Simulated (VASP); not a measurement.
# G0W0 gap of ZnSe (Stilleite) against strain, part 3 of 4

How does the quasiparticle gap of ZnSe (Stilleite) follow strain, and does the starting functional get the slope right? The cell is of the zinc-blende type, one of the forms listed for this formula. The start is a cell from a database of measured crystal structures.

VASP 6.6.1, plane waves and PAW; the level of theory is named at each step.

So far, quasiparticle gap on the mesh (eV): step 4 (G0W0) 2.45. Also gap on the k-mesh (eV): step 3 (empty bands) 1.28; step 5 (ground state of a strained cell, scale 0.94) 1.53.

**7. G0W0, scale 0.94**

This step: G0W0 on PBE; plane waves and PAW (Se_GW, Zn_GW) (VASP 6.6.1).

G0W0 on the strained cell, with unchanged settings.

The input, INCAR:

```
SYSTEM = ZnSe
PREC = Accurate
ENCUT = 350
ISMEAR = 0
SIGMA = 0.01
LREAL = .FALSE.
GGA = PE
NBANDS = 192
ALGO = EVGW0
NELMGW = 1
ENCUTGW = 150
NOMEGA = 48
PRECFOCK = Fast
NBANDSGW = 24
LWAVE = .FALSE.
LCHARG = .FALSE.
```

The input, POSCAR:

```
ZnSe
1.0
    0.0000000000      2.7759511149      2.7759511149
    2.7759511149      0.0000000000      2.7759511149
    2.7759511149      2.7759511149      0.0000000000
Se Zn
1 1
Direct
    0.7500000000      0.7500000000      0.7500000000
    0.0000000000      0.0000000000      0.0000000000
```

The input, KPOINTS:

```
Automatic mesh
0
Gamma
6 6 6
0 0 0
```

PAW data sets: Se_GW and Zn_GW (PBE family, release 64).

Started as:

```bash
mpirun -np 8 vasp_std
```

The program printed:

```text
[banner, memory and clock lines left out]
running    8 mpi-ranks, on    1 nodes
[...]
[... a notice as in an earlier step ...]

 [... a notice as in an earlier step ...]

 LDA part: xc-table for (Slater+PW92), standard interpolation
 found WAVECAR, reading the header
 POSCAR, INCAR and KPOINTS ok, starting setup
[...]
reading WAVECAR
 the WAVECAR file was read successfully
 initial charge from wavefunction
 available memory per node:     94.55 GB, setting MAXMEM to     96821

 The Fermi energy was updated, please check that it is located mid-gap
 values below the HOMO (VB) or above the LUMO (CB) will cause erroneous energies
 E-fermi :   4.0312

 calculate exact exchange contribution
 the WAVEDER file was read successfully
energies w=
    0.000    0.000    0.607    0.000    1.211    0.000    1.810    0.000
    2.403    0.000    2.987    0.000    3.561    0.000    4.125    0.000
    4.679    0.000    5.222    0.000    5.756    0.000    6.281    0.000
[...]
total number of BLAS operations       4732.71 Gflops
NQ=  12   -0.3333    0.3333    0.0000,
|.........|.........|.........|.........|.........|.........|.........|.........
 performed      21140000 updates of chi_q(r,r)
 total number of BLAS operations       5281.63 Gflops
NQ=  13    0.5000    0.5000    0.0000,
|.........|.........|.........|.........|.........|.........|.........|.........
 performed      22275000 updates of chi_q(r,r)
 total number of BLAS operations       5609.55 Gflops
NQ=  14    0.5000    0.3333    0.1667,
|.........|.........|.........|.........|.........|.........|.........|.........
 performed      24829000 updates of chi_q(r,r)
 total number of BLAS operations       6257.09 Gflops
NQ=  15   -0.3333    0.3333    0.1667,
|.........|.........|.........|.........|.........|.........|.........|.........
 performed      27236000 updates of chi_q(r,r)
 total number of BLAS operations       6881.05 Gflops
NQ=  16   -0.3333    0.5000    0.1667,
|.........|.........|.........|.........|.........|.........|.........|.........
 performed      29228000 updates of chi_q(r,r)
 total number of BLAS operations       7409.06 Gflops
 resolving degeneracies of screened two electron integrals

 calculate QP shifts <psi_nk| G(iteration)W_0 |psi_nk>: iteration 1
 entering main loop
```

Run time: 4.6 min. Hardware: 8 MPI ranks of AMD EPYC 7R43, shared host; peak memory 2 GiB.

OUTCAR, selected parts (step 7):

```text
 QP shifts <psi_nk| G(iteration)W_0 |psi_nk>: iteration 1
 for sc-GW calculations column KS-energies equals QP-energies in previous step
 and V_xc(KS)=  KS-energies - (<T + V_ion + V_H > + <T+V_H+V_ion>^1  + <V_x>^1)
 k-point   1 :       0.0000    0.0000    0.0000
  band No.  KS-energies  QP-energies   sigma(KS)   V_xc(KS)     V^pw_x(r,r')   Z            occupation Imag(sigma)
    ...
      6      -3.0894      -4.7331     -22.8981     -20.5015     -31.9358       0.6858       2.0000       0.1756
      7       3.2662       2.4317     -14.9045     -13.8243     -16.7770       0.7726       2.0000       0.0632
      8       3.2662       2.4317     -14.9045     -13.8243     -16.7770       0.7726       2.0000       0.0632
      9       3.2662       2.4317     -14.9045     -13.8243     -16.7770       0.7726       2.0000       0.0632
     10       4.7962       5.1922      -9.9851     -10.4828      -6.3072       0.7956       0.0000      -0.0657
     11       9.0356       9.2935      -9.6452      -9.9754      -5.2838       0.7812       0.0000      -0.0832
     12       9.0356       9.2935      -9.6452      -9.9754      -5.2838       0.7812       0.0000      -0.0832
     13       9.0356       9.2935      -9.6452      -9.9754      -5.2838       0.7812       0.0000      -0.0832
    ...

[... 2 parts as in an earlier step ...]

[... 1 further part left out ...]
[key lines of the parts left out:]
E-fermi :   4.0312
```

The gap is now 2.760 eV, +307 meV against the unstrained cell. Spin-orbit coupling is left out.

**8. Ground state of a strained cell, scale 0.97**

This step: PBE; plane waves and PAW (Se_GW, Zn_GW) (VASP 6.6.1).

The volume is scaled by 0.97, at the same cutoff, mesh and band count, and the chain is run again.

The input, INCAR:

```
SYSTEM = ZnSe
PREC = Accurate
ENCUT = 350
EDIFF = 1E-08
NELM = 100
ISMEAR = 0
SIGMA = 0.01
LREAL = .FALSE.
ALGO = Normal
GGA = PE
NBANDS = 15
LORBIT = 11
LWAVE = .TRUE.
LCHARG = .FALSE.
KPAR = 8
```

The input, POSCAR:

```
ZnSe
1.0
    0.0000000000      2.8051738004      2.8051738004
    2.8051738004      0.0000000000      2.8051738004
    2.8051738004      2.8051738004      0.0000000000
Se Zn
1 1
Direct
    0.7500000000      0.7500000000      0.7500000000
    0.0000000000      0.0000000000      0.0000000000
```

KPOINTS is that of step 7.

Started as:

```bash
mpirun -np 8 vasp_std
```

The program printed:

```text
[... set-up lines as in an earlier step ...]
 entering main loop
       N       E                     dE             d eps       ncg     rms          rms(c)
DAV:   1     0.106671860301E+03    0.10667E+03   -0.71416E+03   501   0.153E+03
DAV:   2     0.454084368940E+00   -0.10622E+03   -0.98687E+02   536   0.279E+02
DAV:   3    -0.618697976500E+01   -0.66411E+01   -0.65888E+01   702   0.690E+01
DAV:   4    -0.628386842797E+01   -0.96889E-01   -0.96863E-01   611   0.695E+00
[...]
DAV:  12    -0.598878019392E+01   -0.78722E-06   -0.10237E-06   659   0.931E-03    0.892E-04
DAV:  13    -0.598878049447E+01   -0.30056E-06   -0.17062E-07   543   0.290E-03    0.245E-04
DAV:  14    -0.598878049091E+01    0.35682E-08   -0.72175E-09   534   0.178E-03
   1 F= -.59887805E+01 E0= -.59887805E+01  d E =-.640356E-31
 writing wavefunctions
```

Elapsed: 3 s, on 8 MPI ranks; peak memory 0.9 GiB.

From OUTCAR (step 8):

```text
  Total        1.1808643      1.1808643      1.1808643     -0.0000000      0.0000000      0.0000000
  in kB       42.8549756     42.8549756     42.8549756     -0.0000000      0.0000000      0.0000000
  external PRESSURE =      42.8549756 kB  Pullay stress =       0.0000000 kB

 POSITION                                       TOTAL-FORCE (eV/Angst)
 -----------------------------------------------------------------------------------
      4.20776      4.20776      4.20776         0.000000      0.000000      0.000000
      0.00000      0.00000      0.00000        -0.000000     -0.000000     -0.000000
 -----------------------------------------------------------------------------------
    total drift:                                0.000001      0.000001      0.000001

  FREE ENERGIE OF THE ION-ELECTRON SYSTEM (eV)
  ---------------------------------------------------
  free  energy   TOTEN  =        -5.9887804909 eV

  energy  without entropy=       -5.9887804909  energy(sigma->0) =       -5.98878049

[... 1 part as in an earlier step ...]

[... 2 further parts left out ...]
[key lines of the parts left out:]
E-fermi :   3.0258
```

The run ends at a pressure of 4.29 GPa.

**9. Empty bands, scale 0.97**

The empty bands are made again, for the run that follows.

The input, INCAR:

```
SYSTEM = ZnSe
PREC = Accurate
ENCUT = 350
ISMEAR = 0
SIGMA = 0.01
LREAL = .FALSE.
GGA = PE
NBANDS = 192
ALGO = Exact
NELM = 1
LWAVE = .TRUE.
LCHARG = .FALSE.
LOPTICS = .TRUE.
NEDOS = 1000
CSHIFT = 0.1
```

POSCAR is that of step 8.

KPOINTS is that of step 8.

Started as:

```bash
mpirun -np 8 vasp_std
```

The program printed:

```text
[... set-up lines as in an earlier step ...]
 entering main loop
       N       E                     dE             d eps       ncg     rms          rms(c)
DIA:   1    -0.598878049780E+01   -0.59888E+01    0.00000E+00     0   0.000E+00
   1 F= -.59887805E+01 E0= -.59887805E+01  d E =-.175918E-38
 writing wavefunctions
 optical routines
 imaginary and real dielectric function
 recalculating local potential from charge density
 direction            1
 direction            2
 direction            3
```

Wall time 5.6 s (8 MPI ranks); peak memory 0.83 GiB.

From OUTCAR (step 9):

```text
  Total        1.1797111      1.1797111      1.1797111     -0.0000000      0.0000000     -0.0000000
  in kB       42.8131243     42.8131243     42.8131243     -0.0000000      0.0000000     -0.0000000
  external PRESSURE =      42.8131243 kB  Pullay stress =       0.0000000 kB

 POSITION                                       TOTAL-FORCE (eV/Angst)
 -----------------------------------------------------------------------------------
      4.20776      4.20776      4.20776        -0.000000      0.000000     -0.000000
      0.00000      0.00000      0.00000         0.000000     -0.000000      0.000000
 -----------------------------------------------------------------------------------
    total drift:                                0.000001      0.000001      0.000001

  FREE ENERGIE OF THE ION-ELECTRON SYSTEM (eV)
  ---------------------------------------------------
  free  energy   TOTEN  =        -5.9887804978 eV

  energy  without entropy=       -5.9887804978  energy(sigma->0) =       -5.98878050

[... 2 parts as in an earlier step ...]

[... 1 further part left out ...]
[key lines of the parts left out:]
E-fermi :   3.0361
```

**10. G0W0, scale 0.97**

This step: G0W0 on PBE; plane waves and PAW (Se_GW, Zn_GW) (VASP 6.6.1).

The input, INCAR:

```
SYSTEM = ZnSe
PREC = Accurate
ENCUT = 350
ISMEAR = 0
SIGMA = 0.01
LREAL = .FALSE.
GGA = PE
NBANDS = 192
ALGO = EVGW0
NELMGW = 1
ENCUTGW = 150
NOMEGA = 48
PRECFOCK = Fast
NBANDSGW = 24
LWAVE = .FALSE.
LCHARG = .FALSE.
```

POSCAR is that of step 9.

KPOINTS is that of step 9.

Started as:

```bash
mpirun -np 8 vasp_std
```

The program printed:

```text
[banner, memory and clock lines left out]
running    8 mpi-ranks, on    1 nodes
[...]
[... a notice as in an earlier step ...]

 [... a notice as in an earlier step ...]

 LDA part: xc-table for (Slater+PW92), standard interpolation
 found WAVECAR, reading the header
 POSCAR, INCAR and KPOINTS ok, starting setup
[...]
reading WAVECAR
 the WAVECAR file was read successfully
 initial charge from wavefunction
 available memory per node:     94.68 GB, setting MAXMEM to     96951

 The Fermi energy was updated, please check that it is located mid-gap
 values below the HOMO (VB) or above the LUMO (CB) will cause erroneous energies
 E-fermi :   3.6468

 calculate exact exchange contribution
 the WAVEDER file was read successfully
energies w=
    0.000    0.000    0.595    0.000    1.188    0.000    1.775    0.000
    2.357    0.000    2.929    0.000    3.493    0.000    4.046    0.000
    4.589    0.000    5.122    0.000    5.645    0.000    6.160    0.000
[...]
total number of BLAS operations       5001.75 Gflops
NQ=  12   -0.3333    0.3333    0.0000,
|.........|.........|.........|.........|.........|.........|.........|.........
 performed      21140000 updates of chi_q(r,r)
 total number of BLAS operations       5550.66 Gflops
NQ=  13    0.5000    0.5000    0.0000,
|.........|.........|.........|.........|.........|.........|.........|.........
 performed      22275000 updates of chi_q(r,r)
 total number of BLAS operations       5878.58 Gflops
NQ=  14    0.5000    0.3333    0.1667,
|.........|.........|.........|.........|.........|.........|.........|.........
 performed      24829000 updates of chi_q(r,r)
 total number of BLAS operations       6608.63 Gflops
NQ=  15   -0.3333    0.3333    0.1667,
|.........|.........|.........|.........|.........|.........|.........|.........
 performed      27236000 updates of chi_q(r,r)
 total number of BLAS operations       7274.88 Gflops
NQ=  16   -0.3333    0.5000    0.1667,
|.........|.........|.........|.........|.........|.........|.........|.........
 performed      29228000 updates of chi_q(r,r)
 total number of BLAS operations       7838.27 Gflops
 resolving degeneracies of screened two electron integrals

 calculate QP shifts <psi_nk| G(iteration)W_0 |psi_nk>: iteration 1
 entering main loop
```

Run time: 4.4 min. Hardware: 8 MPI ranks; peak memory 2 GiB.

OUTCAR, selected parts (step 10):

```text
 QP shifts <psi_nk| G(iteration)W_0 |psi_nk>: iteration 1
 for sc-GW calculations column KS-energies equals QP-energies in previous step
 and V_xc(KS)=  KS-energies - (<T + V_ion + V_H > + <T+V_H+V_ion>^1  + <V_x>^1)
 k-point   1 :       0.0000    0.0000    0.0000
  band No.  KS-energies  QP-energies   sigma(KS)   V_xc(KS)     V^pw_x(r,r')   Z            occupation Imag(sigma)
    ...
      6      -3.3111      -4.9495     -22.9057     -20.5033     -31.9405       0.6820       2.0000       0.1760
      7       2.9468       2.1226     -14.7660     -13.6941     -16.6172       0.7689       2.0000       0.0641
      8       2.9468       2.1226     -14.7660     -13.6941     -16.6172       0.7689       2.0000       0.0641
      9       2.9468       2.1226     -14.7660     -13.6941     -16.6172       0.7689       2.0000       0.0641
     10       4.3468       4.7303      -9.9336     -10.4171      -6.3265       0.7933       0.0000      -0.0657
     11       8.7323       8.9845      -9.5401      -9.8646      -5.1845       0.7772       0.0000      -0.0860
     12       8.7323       8.9845      -9.5401      -9.8646      -5.1845       0.7772       0.0000      -0.0860
     13       8.7323       8.9845      -9.5401      -9.8646      -5.1845       0.7772       0.0000      -0.0860
    ...

[... 2 parts as in an earlier step ...]

[... 1 further part left out ...]
[key lines of the parts left out:]
E-fermi :   3.6468
```

The gap is now 2.608 eV, +154 meV against the unstrained cell. Spin-orbit coupling is left out.

**11. Ground state of a strained cell, scale 1.03**

This step: PBE; plane waves and PAW (Se_GW, Zn_GW) (VASP 6.6.1).

The volume is scaled by 1.03, at the same cutoff, mesh and band count, and the chain is run again.

The input, INCAR:

```
SYSTEM = ZnSe
PREC = Accurate
ENCUT = 350
EDIFF = 1E-08
NELM = 100
ISMEAR = 0
SIGMA = 0.01
LREAL = .FALSE.
ALGO = Normal
GGA = PE
NBANDS = 15
LORBIT = 11
LWAVE = .TRUE.
LCHARG = .FALSE.
KPAR = 8
```

The input, POSCAR:

```
ZnSe
1.0
    0.0000000000      2.8618592506      2.8618592506
    2.8618592506      0.0000000000      2.8618592506
    2.8618592506      2.8618592506      0.0000000000
Se Zn
1 1
Direct
    0.7500000000      0.7500000000      0.7500000000
    0.0000000000      0.0000000000      0.0000000000
```

KPOINTS is that of step 10.

Started as:

```bash
mpirun -np 8 vasp_std
```

The program printed:

```text
[... set-up lines as in an earlier step ...]
 entering main loop
       N       E                     dE             d eps       ncg     rms          rms(c)
DAV:   1     0.107425524061E+03    0.10743E+03   -0.71220E+03   487   0.154E+03
DAV:   2     0.440547295593E+00   -0.10698E+03   -0.10017E+03   558   0.273E+02
DAV:   3    -0.621068209657E+01   -0.66512E+01   -0.65881E+01   724   0.682E+01
DAV:   4    -0.632034481399E+01   -0.10966E+00   -0.10963E+00   566   0.736E+00
[...]
DAV:  14    -0.602850151643E+01   -0.10022E-07   -0.97433E-09   524   0.217E-03    0.989E-05
DAV:  15    -0.602850153358E+01   -0.17145E-07   -0.21616E-09   401   0.580E-04    0.190E-05
DAV:  16    -0.602850153293E+01    0.65074E-09   -0.88633E-10   359   0.724E-04
   1 F= -.60285015E+01 E0= -.60285015E+01  d E =-.266280E-39
 writing wavefunctions
```

Wall time 4.4 s (8 MPI ranks); peak memory 1 GiB.

From OUTCAR (step 11):

```text
  Total        0.0812570      0.0812570      0.0812570      0.0000000      0.0000000     -0.0000000
  in kB        2.7771309      2.7771309      2.7771309      0.0000000      0.0000000     -0.0000000
  external PRESSURE =       2.7771309 kB  Pullay stress =       0.0000000 kB

 POSITION                                       TOTAL-FORCE (eV/Angst)
 -----------------------------------------------------------------------------------
      4.29279      4.29279      4.29279        -0.000000     -0.000000     -0.000000
      0.00000      0.00000      0.00000         0.000000      0.000000      0.000000
 -----------------------------------------------------------------------------------
    total drift:                               -0.000000     -0.000000     -0.000000

  FREE ENERGIE OF THE ION-ELECTRON SYSTEM (eV)
  ---------------------------------------------------
  free  energy   TOTEN  =        -6.0285015329 eV

  energy  without entropy=       -6.0285015329  energy(sigma->0) =       -6.02850153

[... 1 part as in an earlier step ...]

[... 2 further parts left out ...]
[key lines of the parts left out:]
E-fermi :   2.4597
```

The run ends at a pressure of 0.28 GPa.

**12. Empty bands, scale 1.03**

The empty bands are made again, for the run that follows.

The input, INCAR:

```
SYSTEM = ZnSe
PREC = Accurate
ENCUT = 350
ISMEAR = 0
SIGMA = 0.01
LREAL = .FALSE.
GGA = PE
NBANDS = 192
ALGO = Exact
NELM = 1
LWAVE = .TRUE.
LCHARG = .FALSE.
LOPTICS = .TRUE.
NEDOS = 1000
CSHIFT = 0.1
```

POSCAR is that of step 11.

KPOINTS is that of step 11.

Started as:

```bash
mpirun -np 8 vasp_std
```

The program printed:

```text
[... set-up lines as in an earlier step ...]
 entering main loop
       N       E                     dE             d eps       ncg     rms          rms(c)
DIA:   1    -0.602850153250E+01   -0.60285E+01    0.00000E+00     0   0.000E+00
   1 F= -.60285015E+01 E0= -.60285015E+01  d E =-.319308E-50
 writing wavefunctions
 optical routines
 imaginary and real dielectric function
 recalculating local potential from charge density
 direction            1
 direction            2
 direction            3
```

The job ended after 6.6 s (8 MPI ranks; peak memory 0.88 GiB; 48 s of CPU time).

OUTCAR, selected parts (step 12):

```text
  Total        0.0791970      0.0791970      0.0791970      0.0000000      0.0000000      0.0000000
  in kB        2.7067286      2.7067286      2.7067286      0.0000000      0.0000000      0.0000000
  external PRESSURE =       2.7067286 kB  Pullay stress =       0.0000000 kB

  FREE ENERGIE OF THE ION-ELECTRON SYSTEM (eV)
  ---------------------------------------------------
  free  energy   TOTEN  =        -6.0285015325 eV

  energy  without entropy=       -6.0285015325  energy(sigma->0) =       -6.02850153

[... 3 parts as in an earlier step ...]

[... 1 further part left out ...]
[key lines of the parts left out:]
E-fermi :   2.4727
```

[end of part 3 of 4]

[Lines on the potential files, build, host, timing and source positions are cut from VASP's logs without a mark.]

[Logs are printed without paths, hosts, clocks, repeated set-up lines and the standing remarks that a program may print on its own settings, such as how far it seeks lower states.]

[Hosts, paths, dates, database ids (printed as entryN), source tags and the programs' standing remarks are cut or masked in the printed files.]

[Pressures printed for these runs are not shown converged in the cutoff: they can be off by several GPa and have the wrong sign.]

[In band tables of VASP the shares of atoms and orbitals are scaled to a sum of 1 inside the atoms' spheres.]
